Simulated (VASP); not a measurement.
# HfO2 with LDA: from relaxation to properties, part 3 of 8

What structure does HfO2 take at this level, and what are its properties? The start is a cell from a database of measured crystal structures.

VASP 6.6.1, plane waves and PAW; the level of theory is named at each step.

So far, gap on the k-mesh (eV): step 2 (relaxing cell and atoms (LDA)) 3.99.

## Step 5: Band structure (LDA)

Level of this step: LDA; plane waves and PAW (Hf_pv, O) (VASP).

Levels along the symmetry lines show where the bands peak and cross; KPOINTS_OPT computes them in the converged potential.

INCAR reads:

```
SYSTEM = HfO2
PREC = Accurate
ENCUT = 520
EDIFF = 1E-06
NELM = 100
ISMEAR = 0
SIGMA = 0.05
LREAL = .FALSE.
ALGO = Normal
GGA = CA
NBANDS = 72
LASPH = .TRUE.
LORBIT = 11
LWAVE = .FALSE.
LCHARG = .FALSE.
KPAR = 8
```

POSCAR reads:

```
HfO2
1.0
    5.0336813413      0.0000000000     -0.0097849108
    0.0000000000      5.1235478694      0.0000000000
   -0.8545688471      0.0000000000      5.1268384580
Hf O
4 8
Direct
    0.2778888584      0.0425467018      0.2080372774
    0.7221111416      0.5425467018      0.2919627226
    0.7221111416      0.9574532982      0.7919627226
    0.2778888584      0.4574532982      0.7080372774
    0.4463862549      0.7584811642      0.4815818632
    0.5536137451      0.2584811642      0.0184181368
    0.5536137451      0.2415188358      0.5184181368
    0.4463862549      0.7415188358      0.9815818632
    0.0728063666      0.3405070174      0.3380925450
    0.9271936334      0.8405070174      0.1619074550
    0.9271936334      0.6594929826      0.6619074550
    0.0728063666      0.1594929826      0.8380925450
```

KPOINTS reads:

```
Automatic mesh
0
Gamma
5 5 5
0 0 0
```

KPOINTS_OPT reads:

```
Line mode
12
Line-mode
Reciprocal
  0.00000000   0.00000000   0.00000000 GAMMA
  0.00000000   0.00000000   0.50000000 Y

  0.00000000   0.00000000   0.50000000 Y
 -0.43139056   0.00000000   0.57409106 H

 -0.43139056   0.00000000   0.57409106 H
 -0.50000000   0.00000000   0.50000000 C

 -0.50000000   0.00000000   0.50000000 C
 -0.50000000   0.50000000   0.50000000 E

 -0.50000000   0.50000000   0.50000000 E
 -0.56860944   0.50000000   0.42590894 M1

 -0.56860944   0.50000000   0.42590894 M1
 -0.50000000   0.50000000   0.00000000 A

 -0.50000000   0.50000000   0.00000000 A
 -0.50000000   0.00000000   0.00000000 X

 -0.50000000   0.00000000   0.00000000 X
 -0.56860944   0.00000000   0.42590894 H1

 -0.43139056   0.50000000   0.57409106 M
  0.00000000   0.50000000   0.50000000 D

  0.00000000   0.50000000   0.50000000 D
  0.00000000   0.50000000   0.00000000 Z

  0.00000000   0.00000000   0.50000000 Y
  0.00000000   0.50000000   0.50000000 D
```

Potentials, in the order of the species: Hf_pv and O (LDA family, release 64).

Started as:

```
mpirun -np 8 vasp_std
```

Output:

```text
[... set-up lines as in an earlier step ...]
 entering main loop
       N       E                     dE             d eps       ncg     rms          rms(c)
DAV:   1     0.501566237238E+03    0.50157E+03   -0.48047E+04  5616   0.123E+03
DAV:   2    -0.120372749414E+03   -0.62194E+03   -0.59083E+03  6528   0.344E+02
DAV:   3    -0.153563065642E+03   -0.33190E+02   -0.32949E+02  6808   0.699E+01
DAV:   4    -0.153880249878E+03   -0.31718E+00   -0.31696E+00  6552   0.715E+00
DAV:   5    -0.153884553264E+03   -0.43034E-02   -0.43031E-02  7024   0.778E-01    0.121E+02
DAV:   6    -0.133652323288E+03    0.20232E+02   -0.53674E+01  6008   0.322E+01    0.949E+01
DAV:   7    -0.133115423567E+03    0.53690E+00   -0.44267E+00  6504   0.832E+00    0.514E+01
DAV:   8    -0.133025429205E+03    0.89994E-01   -0.37341E-01  6504   0.299E+00    0.138E+01
DAV:   9    -0.132974649002E+03    0.50780E-01   -0.15531E-01  6232   0.167E+00    0.689E+00
DAV:  10    -0.132972087519E+03    0.25615E-02   -0.78644E-03  6848   0.405E-01    0.160E+00
DAV:  11    -0.132972106607E+03   -0.19088E-04   -0.10607E-03  6840   0.131E-01    0.379E-01
DAV:  12    -0.132972111919E+03   -0.53124E-05   -0.28663E-05  7288   0.330E-02    0.294E-02
DAV:  13    -0.132972110513E+03    0.14059E-05   -0.67629E-06  6520   0.154E-02    0.577E-02
DAV:  14    -0.132972110326E+03    0.18692E-06   -0.24427E-06  5792   0.695E-03
   1 F= -.13297211E+03 E0= -.13297211E+03  d E =-.930512E-18
 Start KPOINTS_OPT (optional k-point list driver)
k-point batch [1-39\132]
       N       E                     dE             ncg
DAV:   1    -0.685975970327E+04   -0.72846E+05     5616
DAV:   2    -0.298461030563E+05   -0.22986E+05     6432
DAV:   3    -0.311611224351E+05   -0.13150E+04     6752
DAV:   4    -0.311779740058E+05   -0.16852E+02     6920
DAV:   5    -0.311783055144E+05   -0.33151E+00     7192
DAV:   6    -0.311783142137E+05   -0.86993E-02     7056
DAV:   7    -0.311783144753E+05   -0.26154E-03     7304
DAV:   8    -0.311783144858E+05   -0.10520E-04     5712
DAV:   9    -0.311783144862E+05   -0.44710E-06     4768
[...]
k-point batch [118-132\132]
       N       E                     dE             ncg
DAV:   1     0.515910445564E+05   -0.31027E+05     2160
DAV:   2     0.427678829336E+05   -0.88232E+04     2480
DAV:   3     0.422618073270E+05   -0.50608E+03     2600
DAV:   4     0.422554100406E+05   -0.63973E+01     2640
DAV:   5     0.422552896573E+05   -0.12038E+00     2808
DAV:   6     0.422552866298E+05   -0.30275E-02     2704
DAV:   7     0.422552865310E+05   -0.98761E-04     2832
DAV:   8     0.422552865281E+05   -0.29673E-05     2232
DAV:   9     0.422552865279E+05   -0.15179E-06     1808
```

Run time: 88 s. Hardware: 8 MPI ranks of Intel Xeon 6975P-C (Granite Rapids), shared host; peak memory 4.6 GiB; 12 min of CPU time.

OUTCAR, selected parts (step 5):

```text
   k-points           NKPTS =     39   k-points in BZ     NKDIM =     39   number of bands    NBANDS=     72

   NELECT =      88.0000    total number of electrons

 E-fermi :   3.5165

 k-point     1 :       0.0000    0.0000    0.0000
  band No.  band energies     occupation
    ...
     40       2.1694      2.00000
     41       2.5643      2.00000
     42       2.7216      2.00000
     43       3.0422      2.00000
     44       3.2288      2.00000
     45       7.6213      0.00000
     46       8.3574      0.00000
     47       8.4517      0.00000
     48       8.7519      0.00000
     49       8.9720      0.00000
    ...

  Total        0.0503643      0.0801393      0.0358533      0.0000000      0.0000000     -0.0268457
  in kB        0.6104757      0.9713838      0.4345842      0.0000000      0.0000000     -0.3254016
  external PRESSURE =       0.6721479 kB  Pullay stress =       0.0000000 kB

 POSITION                                       TOTAL-FORCE (eV/Angst)
 -----------------------------------------------------------------------------------
      1.22102      0.21799      1.06385        -0.004560      0.001092     -0.004646
      3.38538      2.77976      1.48978         0.004560      0.001092      0.004646
      2.95809      4.90556      4.05320         0.004560     -0.001092      0.004646
      0.79374      2.34378      3.62727        -0.004560     -0.001092     -0.004646
      1.83542      3.88611      2.46462        -0.005150     -0.002992      0.005059
      2.77098      1.32434      0.08901         0.005150     -0.002992     -0.005059
      2.34369      1.23743      2.65243         0.005150      0.002992     -0.005059
      1.40814      3.79921      5.02804        -0.005150      0.002992      0.005059
      0.07756      1.74460      1.73263        -0.002055     -0.002406     -0.006931
      4.52884      4.30638      0.82100         0.002055     -0.002406      0.006931
      4.10155      3.37894      3.38442         0.002055      0.002406      0.006931
     -0.34972      0.81717      4.29605        -0.002055      0.002406     -0.006931
 -----------------------------------------------------------------------------------
    total drift:                                0.000000     -0.000000     -0.000000

  FREE ENERGIE OF THE ION-ELECTRON SYSTEM (eV)
  ---------------------------------------------------
  free  energy   TOTEN  =      -132.9721103262 eV

  energy  without entropy=     -132.9721103262  energy(sigma->0) =     -132.97211033

[... 9 parts as in an earlier step ...]

[... 7 further parts left out ...]
```

Spin-orbit coupling is off here; with elements this heavy it splits and shifts levels by tenths of an eV or more.

This step gave:

| Item | Value |
| --- | --- |
| SCF cycles | 14 |
| bands | 72 |
| Fermi energy | 3.517 eV |
| pressure | 0.06721 GPa |
| least gap on mesh and path | 3.928 eV |
| least direct gap on mesh and path | 4.010 eV |
| conduction bottom at k | -0.5, 0, 0 |
| least direct gap at k | -0.5187, 0, 0.1162 |

The electronic bands at the labelled points (eV, zero at the valence-band top; v1 is the highest filled band, c1 the lowest empty one):

```tsv
point	v4	v3	v2	v1	c1	c2	c3	c4
Γ	-0.66	-0.51	-0.19	0.00	4.39	5.13	5.22	5.52
0.55 of the way	-0.81	-0.61	-0.41	-0.24	4.52	4.88	5.13	5.53
Y	-0.89	-0.89	-0.50	-0.50	4.69	4.69	5.24	5.24
0.55 of the way	-0.99	-0.81	-0.46	-0.39	4.38	4.62	5.19	5.35
H	-1.15	-0.72	-0.65	-0.32	4.21	4.45	5.41	5.59
0.55 of the way	-1.14	-0.90	-0.55	-0.40	4.26	4.37	5.46	5.55
C	-1.05	-1.05	-0.47	-0.47	4.31	4.31	5.50	5.50
0.55 of the way	-0.84	-0.84	-0.67	-0.67	4.37	4.37	5.40	5.40
E	-1.14	-1.14	-0.74	-0.74	4.53	4.53	5.25	5.25
0.55 of the way	-1.13	-1.13	-0.73	-0.73	4.54	4.54	5.26	5.26
M1	-1.11	-1.11	-0.72	-0.72	4.55	4.55	5.29	5.29
0.55 of the way	-1.08	-1.08	-0.76	-0.76	4.67	4.67	5.27	5.27
A	-1.01	-1.01	-0.65	-0.65	4.72	4.72	5.27	5.27
0.55 of the way	-0.86	-0.71	-0.63	-0.35	4.22	4.71	5.35	5.49
X	-0.75	-0.66	-0.41	-0.10	3.93	5.11	5.30	5.31
0.45 of the way	-0.93	-0.88	-0.46	-0.05	4.00	4.92	5.22	5.48
H1	-1.15	-0.72	-0.65	-0.32	4.21	4.45	5.41	5.59
jump to M	-1.11	-1.11	-0.72	-0.72	4.55	4.55	5.29	5.29
0.45 of the way	-1.01	-1.01	-0.65	-0.65	4.63	4.63	5.40	5.40
D	-0.95	-0.95	-0.65	-0.65	4.89	4.89	5.12	5.12
0.55 of the way	-0.84	-0.84	-0.54	-0.54	4.96	4.96	5.34	5.34
Z	-0.89	-0.89	-0.47	-0.47	4.98	4.98	5.61	5.61
jump to Y	-0.89	-0.89	-0.50	-0.50	4.69	4.69	5.24	5.24
0.55 of the way	-0.81	-0.81	-0.64	-0.64	4.77	4.77	5.32	5.32
D	-0.95	-0.95	-0.65	-0.65	4.89	4.89	5.12	5.12
```

Of the projections kept (Hf, O), the largest for each band there; the rest of the weight can lie on other orbitals:

```tsv
point	v4	v3	v2	v1	c1	c2	c3	c4
Γ	O 0.90	O 0.88	O 0.91	O 0.99	Hf 0.95	Hf 0.98	Hf 0.82	Hf 0.88
Y	O 0.82	O 0.82	O 0.92	O 0.92	Hf 0.83	Hf 0.83	Hf 0.94	Hf 0.94
H	O 0.82	O 0.91	O 0.88	O 0.94	Hf 0.87	Hf 0.87	Hf 0.84	Hf 0.81
C	O 0.86	O 0.86	O 0.92	O 0.92	Hf 0.87	Hf 0.87	Hf 0.82	Hf 0.82
E	O 0.81	O 0.81	O 0.86	O 0.86	Hf 0.83	Hf 0.83	Hf 0.90	Hf 0.90
M1	O 0.81	O 0.81	O 0.87	O 0.87	Hf 0.83	Hf 0.83	Hf 0.90	Hf 0.90
```

The path lowers the gap by 0.06 eV against the mesh alone, so a band edge lies off the mesh.

## Step 6: Density of states (LDA)

A density of states needs more k-points than a total energy; ISMEAR = -5 takes tetrahedra, and LORBIT projects the states on the PAW spheres. The mesh is finer than in the run before.

Changes to INCAR since step 5:

```diff
@@ -5,3 +5,3 @@
 NELM = 100
-ISMEAR = 0
+ISMEAR = -5
 SIGMA = 0.05
@@ -16 +16,2 @@
 KPAR = 8
+NEDOS = 2001
```

POSCAR is that of step 5.

KPOINTS reads:

```
Automatic mesh
0
Gamma
7 7 7
0 0 0
```

Started as:

```
mpirun -np 8 vasp_std
```

Output:

```text
[... set-up lines as in an earlier step ...]
 entering main loop
       N       E                     dE             d eps       ncg     rms          rms(c)
DAV:   1     0.499329093126E+03    0.49933E+03   -0.48048E+04 14400   0.123E+03
DAV:   2    -0.120630504919E+03   -0.61996E+03   -0.59005E+03 16752   0.344E+02
DAV:   3    -0.153565394520E+03   -0.32935E+02   -0.32696E+02 17504   0.694E+01
DAV:   4    -0.153880308897E+03   -0.31491E+00   -0.31469E+00 16872   0.712E+00
DAV:   5    -0.153884551502E+03   -0.42426E-02   -0.42423E-02 17792   0.773E-01    0.121E+02
DAV:   6    -0.133650089643E+03    0.20234E+02   -0.53713E+01 15352   0.322E+01    0.949E+01
DAV:   7    -0.133115022181E+03    0.53507E+00   -0.44427E+00 16648   0.833E+00    0.514E+01
DAV:   8    -0.133025557869E+03    0.89464E-01   -0.37595E-01 16648   0.299E+00    0.138E+01
DAV:   9    -0.132974691639E+03    0.50866E-01   -0.15637E-01 15992   0.167E+00    0.689E+00
DAV:  10    -0.132972101450E+03    0.25902E-02   -0.78863E-03 17504   0.406E-01    0.158E+00
DAV:  11    -0.132972123172E+03   -0.21722E-04   -0.10600E-03 17552   0.131E-01    0.366E-01
DAV:  12    -0.132972128296E+03   -0.51240E-05   -0.27909E-05 18688   0.325E-02    0.265E-02
DAV:  13    -0.132972127096E+03    0.11999E-05   -0.63653E-06 16808   0.151E-02    0.580E-02
DAV:  14    -0.132972126903E+03    0.19289E-06   -0.23547E-06 14856   0.683E-03
   1 F= -.13297213E+03 E0= -.13297213E+03  d E =0.000000E+00
```

It took 77 s on 8 MPI ranks; peak memory 5.5 GiB; 10 min of CPU time.

Parts of OUTCAR (step 6):

```text
   k-points           NKPTS =    100   k-points in BZ     NKDIM =    100   number of bands    NBANDS=     72

   NELECT =      88.0000    total number of electrons

 E-fermi :   3.2485

 k-point     2 :       0.1429    0.0000   -0.0000
  band No.  band energies     occupation
    ...
     40       2.2290      2.00000
     41       2.5222      2.00000
     42       2.6990      2.00000
     43       2.7950      2.00000
     44       3.2109      2.00000
     45       7.7468      0.00000
     46       7.9703      0.00000
     47       8.3978      0.00000
     48       8.7531      0.00000
     49       9.2133      0.00000
    ...

  Total        0.0497778      0.0797867      0.0360393      0.0000000      0.0000000     -0.0268700
  in kB        0.6033657      0.9671095      0.4368391      0.0000000      0.0000000     -0.3256961
  external PRESSURE =       0.6691048 kB  Pullay stress =       0.0000000 kB

 POSITION                                       TOTAL-FORCE (eV/Angst)
 -----------------------------------------------------------------------------------
      1.22102      0.21799      1.06385        -0.004563      0.001093     -0.004648
      3.38538      2.77976      1.48978         0.004563      0.001093      0.004648
      2.95809      4.90556      4.05320         0.004563     -0.001093      0.004648
      0.79374      2.34378      3.62727        -0.004563     -0.001093     -0.004648
      1.83542      3.88611      2.46462        -0.005157     -0.002994      0.005062
      2.77098      1.32434      0.08901         0.005157     -0.002994     -0.005062
      2.34369      1.23743      2.65243         0.005157      0.002994     -0.005062
      1.40814      3.79921      5.02804        -0.005157      0.002994      0.005062
      0.07756      1.74460      1.73263        -0.002056     -0.002416     -0.006934
      4.52884      4.30638      0.82100         0.002056     -0.002416      0.006934
      4.10155      3.37894      3.38442         0.002056      0.002416      0.006934
     -0.34972      0.81717      4.29605        -0.002056      0.002416     -0.006934
 -----------------------------------------------------------------------------------
    total drift:                                0.000000     -0.000000     -0.000000

  FREE ENERGIE OF THE ION-ELECTRON SYSTEM (eV)
  ---------------------------------------------------
  free  energy   TOTEN  =      -132.9721269031 eV

  energy  without entropy=     -132.9721269031  energy(sigma->0) =     -132.97212690

[... 10 parts as in an earlier step ...]

[... 6 further parts left out ...]
```

This step gave:

| Property | Result |
| --- | --- |
| irreducible k-points | 100 |
| Fermi energy | 3.248 eV |
| pressure | 0.06691 GPa |
| conduction bottom at k | 0.4286, 0, 0 |
| least direct gap at k | 0.4286, 0, 0.1429 |
| gap on the k-mesh | 3.960 eV |
| least direct gap on the k-mesh | 4.017 eV |

The density of states has structure finer than the step of the table below, so its rows give means over 1 eV, whole bins alone (the curve runs from -12.0 to 6.14 eV). Peaks (eV: height): total -4.2: 12.5, -2.2: 11.7, -1.7: 13.8, -0.8: 13.2; O p -2.3: 6.46, -2.2: 7.21, -1.7: 8.90, -0.8: 9.27; Hf d 4.8: 4.41, 5.2: 7.21, 5.4: 5.71, 5.9: 6.58; Hf p -4.2: 0.728, -3.8: 0.729, -1.7: 0.898, -1.0: 0.932; Hf s -5.2: 0.512, -4.2: 0.320, -4.0: 0.252, -3.5: 0.279.

States under -12.0 eV and over 6.1 eV are left out. Density of states against energy, zero at the valence-band top; means over each step; values in states/eV/cell:

```tsv
energy (eV)	total	O p	Hf d	Hf p	Hf s	O s
-7	0	0	0	0	0	0
-6	0.489	0.219	0.0617	0.00853	0.0506	0.00224
-5	7.29	3.49	1.25	0.286	0.382	0.0393
-4	8.79	4.48	1.51	0.554	0.227	0.0518
-3	7.71	4.36	0.990	0.499	0.175	0.0673
-2	10.5	6.56	1.12	0.631	0.131	0.0573
-1	11.3	7.79	0.636	0.698	0.0546	0.0250
0	1.80	1.31	0.0432	0.0541	0.00386	0.00299
1	0	0	0	0	0	0
2	0	0	0	0	0	0
3	0	0	0	0	0	0
4	0.998	0.108	0.617	0.0169	0.0115	0.00235
5	6.28	0.630	4.06	0.145	0.0523	0.0340
```

The gap on this mesh is 3.96 eV. In the top eV of the valence band the largest shares in the PAW spheres are O p 71 % and Hf p 5 %; in the lowest eV of the conduction band, Hf d 62 % and O p 11 %. The rest lies in smaller channels or between the spheres.

(Continued in part 4 of 8.)

[Lines on the potential files, build, host, timing and source positions are cut from VASP's logs without a mark.]

[Logs are printed without paths, hosts, clocks, repeated set-up lines and the standing remarks that a program may print on its own settings, such as how far it seeks lower states.]

[Hosts, paths, dates, database ids (printed as entryN), source tags and the programs' standing remarks are cut or masked in the printed files.]

[A measured line is paired with the nearest computed mode of its activity, which favours agreement.]

[In band tables of VASP the shares of atoms and orbitals are scaled to a sum of 1 inside the atoms' spheres.]
